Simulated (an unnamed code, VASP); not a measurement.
## LiPS3 in two plane-wave programs

Wanted: the spread between two codes on one cell, functional and k mesh. The cell is taken from a series of runs on this material, whose earlier steps may have relaxed, scaled, displaced or heated it; both programs get it as it stands.

Main program and level: unnamed code; plane waves, with VASP 6.6.1 beside it; HSE06.

## 1. Set-up

It takes space group C2/m (No. 12, monoclinic). The conventional cell has a = 11.227 Å, b = 7.077 Å, c = 6.590 Å, α = 90.00°, β = 125.57°, γ = 90.00°. Li has 4 S at 2.56 to 2.60 Å nearest. P has 4 S at 1.99 to 2.15 Å nearest. Nearest to S lie 2 P at 2.15 Å. Nearest to S lie 1 P at 2.01 Å and 2 Li at 2.60 Å. Nearest to S lie 1 P at 1.99 Å and 2 Li at 2.56 Å. Farther neighbours and most contacts between anions are not listed.

## 2. The unnamed code: single point, HSE06

The unnamed code runs on its PAW soft_1 files.

With cell and atoms fixed, the geometry can't cause a difference; cores, projectors, grids and the points listed under the comparison can.

Input file input.yaml:

```yaml
crystal:
  lattice:
    - [5.613378, -3.538535, 0.0]
    - [5.613378, 3.538535, 0.0]
    - [-3.8337474575, 0.0, 5.3605136634]
  atoms:
    - { symbol: Li, position: [0.758452996, 0.241547004, 0.0] }
    - { symbol: Li, position: [0.241547004, 0.758452996, 0.0] }
    - { symbol: P, position: [0.1521445617, 0.1521445617, 0.5756000867] }
    - { symbol: P, position: [0.8478554383, 0.8478554383, 0.4243999133] }
    - { symbol: S, position: [0.2216896845, 0.7783103155, 0.5] }
    - { symbol: S, position: [0.7783103155, 0.2216896845, 0.5] }
    - { symbol: S, position: [0.1938198191, 0.1938198191, 0.3171632839] }
    - { symbol: S, position: [0.8061801809, 0.8061801809, 0.6828367161] }
    - { symbol: S, position: [0.321420614, 0.321420614, 0.9343027651] }
    - { symbol: S, position: [0.678579386, 0.678579386, 0.0656972349] }
kpoints:
  mp_grid: { grid: [2, 2, 4] }
  band_path:
    path:
      - [0.0, 0.0, 0.0]
      - [-0.400156, 0.400156, 0.0]
      - [-0.599844, -0.400156, 0.0]
      - [-0.5, -0.5, 0.0]
      - [-0.5, -0.5, 0.5]
      - [-0.74864416, -0.25135584, 0.5]
      - [-0.25135584, 0.25135584, 0.5]
      - [0.0, 0.0, 0.5]
      - [-0.1, -0.1, 0.0]
    npoints: 1
hamiltonian:
  xc: hse06
  pseudopotentials: { kind: paw, paw: { folder: soft_1 } }
scf:
  occupations: { method: fixed }
  n_extra_bands: 7
output:
  eigenvalues: true
```

Launch:

```bash
> dft run input.yaml --threads 2 --pin off --max-ram 92160MiB --backend cuda --events-out ev --progress --plain --runs-dir out --devices 1 --max-vram 13GiB
```

Numbers of over 12 decimals in the logs are rounded to 6 here.

Log:

```text
scf.n_extra_bands = 7 over 26 filled bands (N_el = 52.0): the run solves 33 bands
GPUs: using 1 of 1 available (devices: 1).
Engine: dft, x86_64-unknown-linux-gnu
Pseudopotentials: kind: paw
Pseudopotential: Li, paw, valence charge 3, recommended cutoff 420 eV (normal), soft_1/Li.paw
Pseudopotential: P, paw, valence charge 5, recommended cutoff 420 eV (normal), soft_1/P.paw
Pseudopotential: S, paw, valence charge 6, recommended cutoff 420 eV (normal), soft_1/S.paw
Functional definition: HSE06
  parameter a = 0.25
  parameter omega = 0.11/bohr
  exchange = pbe_x - a*pbe_x_sr(omega) + a*exact_x_sr(omega)
  correlation = pbe_c
davidson cushion auto → on  (no smearing: the cushion is to keep the highest requested band from converging to the state above it; pin scf.eigensolver.cushion to override)
device memory: the entry about to start is reckoned to put 1.8 GiB on a device that reports 50.1 GiB free (of which the cap on the GPU budget leaves the run 13.0 GiB)
GPU FFT provider: cuFFT
GPU libraries: cuBLAS 13.8.2, cuFFT 12.4.0, cuSOLVER 12.3.4
Crystal: 10 atoms, lattice volume = 212.953 Å³
Basis set: ecut = 420 eV, 4111 PW (Γ)
Bands: 33, of which v1, the nominal top of the filled ones, is band 26 counted from 1 (25 counted from 0)
Symmetry: 4 space group operations
Space group: C2/m (ITA 12), of the structure as read, at distance tolerance 6.0e-5 Å
k-points: 9 of 16
Non-local potential: Li, projectors of the file, l = 0: 3, l = 1: 2, l = 2: 1
Non-local potential: P, projectors of the file, l = 0: 2, l = 1: 2, l = 2: 1
Non-local potential: S, projectors of the file, l = 0: 2, l = 1: 2, l = 2: 1
PAW form: soft (Blöchl's): semilocal exchange-correlation on the pseudo side does not see the compensation charge
PAW frozen core: P, regenerated for the run's functional, and the local potential with it (the file was generated under x = pbe(κ = 0.804, μ = 0.219515), c = pbe(β = 0.066725))
PAW frozen core: S, regenerated for the run's functional, and the local potential with it (the file was generated under x = pbe(κ = 0.804, μ = 0.219515), c = pbe(β = 0.066725))
PAW one-centre angular grid: Li, 110 points (default); XC on 160 Gauss nodes
PAW one-centre angular grid: P, 110 points (default); XC on 64 Gauss nodes
PAW one-centre angular grid: S, 110 points (default); XC on 64 Gauss nodes
Initial density: superposition of atomic densities (chi_scale 0.1, normalization cell, long waves kept (reshape's long-wave potential 0.03 eV rms))
Initial wavefunctions: pseudopotential atomic-orbital guess
GPU buffer pool allocated for 91125 grid points (all kernels)
GPU transforms: local potential and band sums: pruned to the plane-wave sphere, on 45×45×45
Functional: x = pbe(κ = 0.804, μ = 0.219515), c = pbe(β = 0.066725), warm-up for x = pbe(κ = 0.804, μ = 0.219515) + 0.25 (exact − pbe) at short range (hse, ω = 0.207870 Å⁻¹), c = pbe(β = 0.066725); HSE06 as pw.x's `hse` composes it (authors' and Libxc's form: `xc: wpbeh`)
SCF iter   1: F=—  HF=-7340.470303 eV  |F-HF|=—  |Δ(HF+E_count)|=         —  Δρ=4.36e-2  dr2=6.09e0  ethr=1.00e-1  ⟨swp⟩=5.2  Hψ=1041  notcnv=0
preconditioner: auto → none  [insulator: Δε(μ)=2.633 eV  Ē_g=9.778 eV  n_scr=34 (ndim 8)  ℏωp=17.6 eV  f_vac=0.000]
SCF iter   2: F=—  HF=-7339.160051 eV  |F-HF|=—  |Δ(HF+E_count)|=    1.31e0  Δρ=2.23e-2  dr2=1.74e0  ethr=1.17e-2  ⟨swp⟩=4.2  Hψ=879  notcnv=0
SCF iter   3: F=—  HF=-7338.854401 eV  |F-HF|=—  |Δ(HF+E_count)|=   3.06e-1  Δρ=1.18e-2  dr2=3.62e-1  ethr=3.35e-3  ⟨swp⟩=3.2  Hψ=817  notcnv=0
SCF iter   4: F=—  HF=-7338.801477 eV  |F-HF|=—  |Δ(HF+E_count)|=   5.29e-2  Δρ=5.24e-3  dr2=5.50e-2  ethr=6.96e-4  ⟨swp⟩=3.0  Hψ=720  notcnv=0
iter 5 solved again at ethr=7.21e-6 eV; its pass at ethr=1.06e-4 eV (dr2=3.75e-3 eV) is discarded
SCF iter   5: F=—  HF=-7338.795878 eV  |F-HF|=—  |Δ(HF+E_count)|=   5.60e-3  Δρ=1.46e-3  dr2=3.61e-3  ethr=7.21e-6  ⟨swp⟩=3.4  Hψ=1487  notcnv=0
SCF iter   6: F=-7338.796186 eV  HF=-7338.796088 eV  |F-HF|=9.83e-5  |Δ(HF+E_count)|=   2.10e-4  Δρ=3.57e-4  dr2=1.94e-4  ethr=6.94e-6  ⟨swp⟩=3.1  Hψ=727  notcnv=0
SCF 1 stopped early in 6 iterations: F = -7338.796186 eV  dr2 = 1.94e-4
  greatest PAW one-centre occupation: 1.000 electrons in one spin orbital (limit 2), on the Li atom at site 1 (counted from 0), in its partial waves of l = 0
device memory: the entry about to start is reckoned to put 2.3 GiB on a device that reports 49.0 GiB free (of which the cap on the GPU budget leaves the run 13.0 GiB)
GPU FFT provider: cuFFT
GPU libraries: cuBLAS 13.8.2, cuFFT 12.4.0, cuSOLVER 12.3.4
Initial density: handed on by an earlier stage of this run
Initial wavefunctions: those handed on with the density
GPU buffer pool allocated for 91125 grid points (all kernels)
GPU transforms: local potential and band sums: pruned to the plane-wave sphere, on 45×45×45
Functional: x = pbe(κ = 0.804, μ = 0.219515) + 0.25 (exact − pbe) at short range (hse, ω = 0.207870 Å⁻¹), c = pbe(β = 0.066725); HSE06 as pw.x's `hse` composes it (authors' and Libxc's form: `xc: wpbeh`)
Exchange kernel: α = 0.2500, screened, ω = 0.2079 Å⁻¹, Wigner–Seitz truncation, v(0) = 1014.6077 eV·Å³, q-mesh 2×2×4, nearest image of the exchange supercell L = 13.27 Å, pair-density grid 24×24×24, without the augmentation charges, whose exchange is taken in its separable form by FFT convolution over the k-point mesh (sized by the pseudopotential files, 40×40×36 at the most), smooth part of the exact exchange by density-matrix convolution in up to 2.38 GiB of GPU memory as planned if the GPU has room (build and FFT work areas not counted)
Frozen-core exchange: fock
SCF iter   1: F=—  HF=-7343.213691 eV  |F-HF|=—  |Δ(HF+E_count)|=         —  Δρ=4.60e-3  dr2=6.72e-2  ethr=3.74e-6  ⟨swp⟩=8.4  Hψ=1645  notcnv=0
preconditioner: auto → none  [insulator: Δε(μ)=2.851 eV  Ē_g=11.114 eV  n_scr=34 (ndim 8)  ℏωp=17.6 eV  f_vac=0.002]
SCF iter   2: F=—  HF=-7343.193505 eV  |F-HF|=—  |Δ(HF+E_count)|=   2.02e-2  Δρ=1.03e-3  dr2=4.26e-3  ethr=3.74e-6  ⟨swp⟩=5.0  Hψ=1206  notcnv=0
SCF iter   3: F=—  HF=-7343.210843 eV  |F-HF|=—  |Δ(HF+E_count)|=   1.73e-2  Δρ=7.55e-4  dr2=1.36e-3  ethr=3.74e-6  ⟨swp⟩=4.1  Hψ=1004  notcnv=0
SCF iter   4: F=—  HF=-7343.210401 eV  |F-HF|=—  |Δ(HF+E_count)|=   4.42e-4  Δρ=1.00e-4  dr2=7.76e-5  ethr=2.50e-6  ⟨swp⟩=3.0  Hψ=767  notcnv=0
SCF iter   5: F=—  HF=-7343.210907 eV  |F-HF|=—  |Δ(HF+E_count)|=   5.06e-4  Δρ=1.43e-4  dr2=3.58e-5  ethr=5.11e-8  ⟨swp⟩=5.3  Hψ=1149  notcnv=0
SCF iter   6: F=-7343.210894 eV  HF=-7343.210894 eV  |F-HF|=3.72e-8  |Δ(HF+E_count)|=   1.24e-5  Δρ=1.79e-5  dr2=1.66e-6  ethr=5.11e-8  ⟨swp⟩=3.0  Hψ=777  notcnv=0
SCF 2 stopped early in 6 iterations: F = -7343.210894 eV  dr2 = 1.66e-6
  greatest PAW one-centre occupation: 0.999 electrons in one spin orbital (limit 2), on the Li atom at site 1 (counted from 0), in its partial waves of l = 0
hybrid outer 1: dexx = +2.144e-2 eV, tail = 1.71e-5 eV
GPU FFT provider: cuFFT
GPU libraries: cuBLAS 13.8.2, cuFFT 12.4.0, cuSOLVER 12.3.4
GPU buffer pool allocated for 91125 grid points (all kernels)
GPU transforms: local potential and band sums: pruned to the plane-wave sphere, on 45×45×45
Exchange kernel: α = 0.2500, screened, ω = 0.2079 Å⁻¹, Wigner–Seitz truncation, v(0) = 1014.6077 eV·Å³, q-mesh 2×2×4, nearest image of the exchange supercell L = 13.27 Å, pair-density grid 24×24×24, without the augmentation charges, whose exchange is taken in its separable form by FFT convolution over the k-point mesh (sized by the pseudopotential files, 40×40×36 at the most), smooth part of the exact exchange by density-matrix convolution in up to 2.38 GiB of GPU memory as planned if the GPU has room (build and FFT work areas not counted)
Frozen-core exchange: fock
SCF iter   1: F=—  HF=-7343.210738 eV  |F-HF|=—  |Δ(HF+E_count)|=         —  Δρ=2.25e-5  dr2=1.29e-6  ethr=1.65e-7  ⟨swp⟩=4.1  Hψ=709  notcnv=0
preconditioner: auto → none  [insulator: Δε(μ)=2.806 eV  Ē_g=11.110 eV  n_scr=34 (ndim 8)  ℏωp=17.6 eV  f_vac=0.003]
iter 2 solved again at ethr=8.14e-11 eV; its pass at ethr=2.01e-9 eV (dr2=4.23e-8 eV) is discarded
SCF iter   2: F=-7343.210738 eV  HF=-7343.210738 eV  |F-HF|=1.14e-8  |Δ(HF+E_count)|=   1.99e-7  Δρ=6.68e-6  dr2=9.25e-8  ethr=8.14e-11  ⟨swp⟩=3.0  Hψ=1673  notcnv=0
SCF 3 converged in 2 iterations: F = -7343.210738 eV  dr2 = 9.25e-8
hybrid outer 2: dexx = +3.466e-7 eV, tail = 1.96e-7 eV, Δε = 1.07e-3 eV (about 1.38e-4 eV left of the loop's levels)
device memory: the entry about to start is reckoned to put 1.0 GiB on a device that reports 39.1 GiB free (of which the cap on the GPU budget leaves the run 13.0 GiB)
NSCF: frozen V_eff on 9 k-points
hybrid SCF converged: 2 outer / 8 inner (+6 warm-up), last move |dexx| = 3.47e-7 eV, tail = 1.96e-7 eV
Stability not checked: this state was not tested for a lower state beside it, because the functional holds exact exchange (a hybrid, or Hartree-Fock), whose exchange loop this test does not read (fock_operator; see scf.lower_state_search)
Free energy (F): -7343.210738 eV
Frozen-core exchange: fock
Harris-Foulkes:  -7343.210738 eV  (|F-HF|=1.14e-8)
Internal energy: -7343.210738 eV  (E = F + TS)
E sigma→0 (E₀):  -7343.210738 eV
Fermi energy:    2.825224 eV
--- Per-component energies (eV) ---
  E_band       = -343.932891
  E_kinetic    = 807.264553
  E_local      = -1451.247165  (includes V_loc(G=0)·N_el)
  E_nonlocal   = 226.820733
  E_hartree    = 445.950507
  E_xc         = -563.113729
  E_vxc        = -518.149483  (∫ρ·V_xc dr)
  E_exx        = -107.072079  (= α·E_x^exact, valence–valence)
  E_paw        = -4845.925820  (= ΣΔE_a)
  E_vpaw       = -86.378573  (= ΣTr[D̂ρ^β])
  E_aug_tail   = 0.000512  (compensation charges beyond the density's cutoff)
  E_ewald      = -1855.176856
  E_core_change = -0.711395  (= ΣΔE_core)
  E_smearing   = -0.000000  (= −TS)
  E_closure    = 0.000000  (closes the sum)
  Σ components = -7343.210738   (vs F -7343.210738, Δ=9.09e-13)
--- Band table (eV; the first three rows and the last of 9) ---
  k-point 0: bands = [... 22 lower, 2.0627, 2.2887, 2.4660, 2.8252, 5.9937, 6.5726, 6.9870, 7.8427, ... 3 higher]
  k-point 1: bands = [... 22 lower, 2.1301, 2.2186, 2.4264, 2.4382, 5.7581, 6.6839, 6.7754, 7.8024, ... 3 higher]
  k-point 2: bands = [... 22 lower, 2.1106, 2.1226, 2.1237, 2.1356, 5.6310, 6.5369, 6.6957, 7.9970, ... 3 higher]
  k-point 8: bands = [... 22 lower, 2.1233, 2.1613, 2.1694, 2.2663, 6.3552, 6.6948, 7.3686, 7.7735, ... 3 higher]
```

It took 25 s on 1 × NVIDIA H100 80GB HBM3 (shared by up to 6 runs) with 2 threads of AMD EPYC 7R13 (Zen 3), shared host; peak memory 1.1 GiB.

(Continued in part 2 of 2.)

[Lines on the potential files, build, host, timing and source positions are cut from VASP's logs without a mark.]

[Logs are printed without paths, hosts, clocks, repeated set-up lines and the standing remarks that a program may print on its own settings, such as how far it seeks lower states.]

[Hosts, paths, dates, database ids (printed as entryN), source tags and the programs' standing remarks are cut or masked in the printed files.]

[VASP runs that did not converge can be left out without a line of their own.]
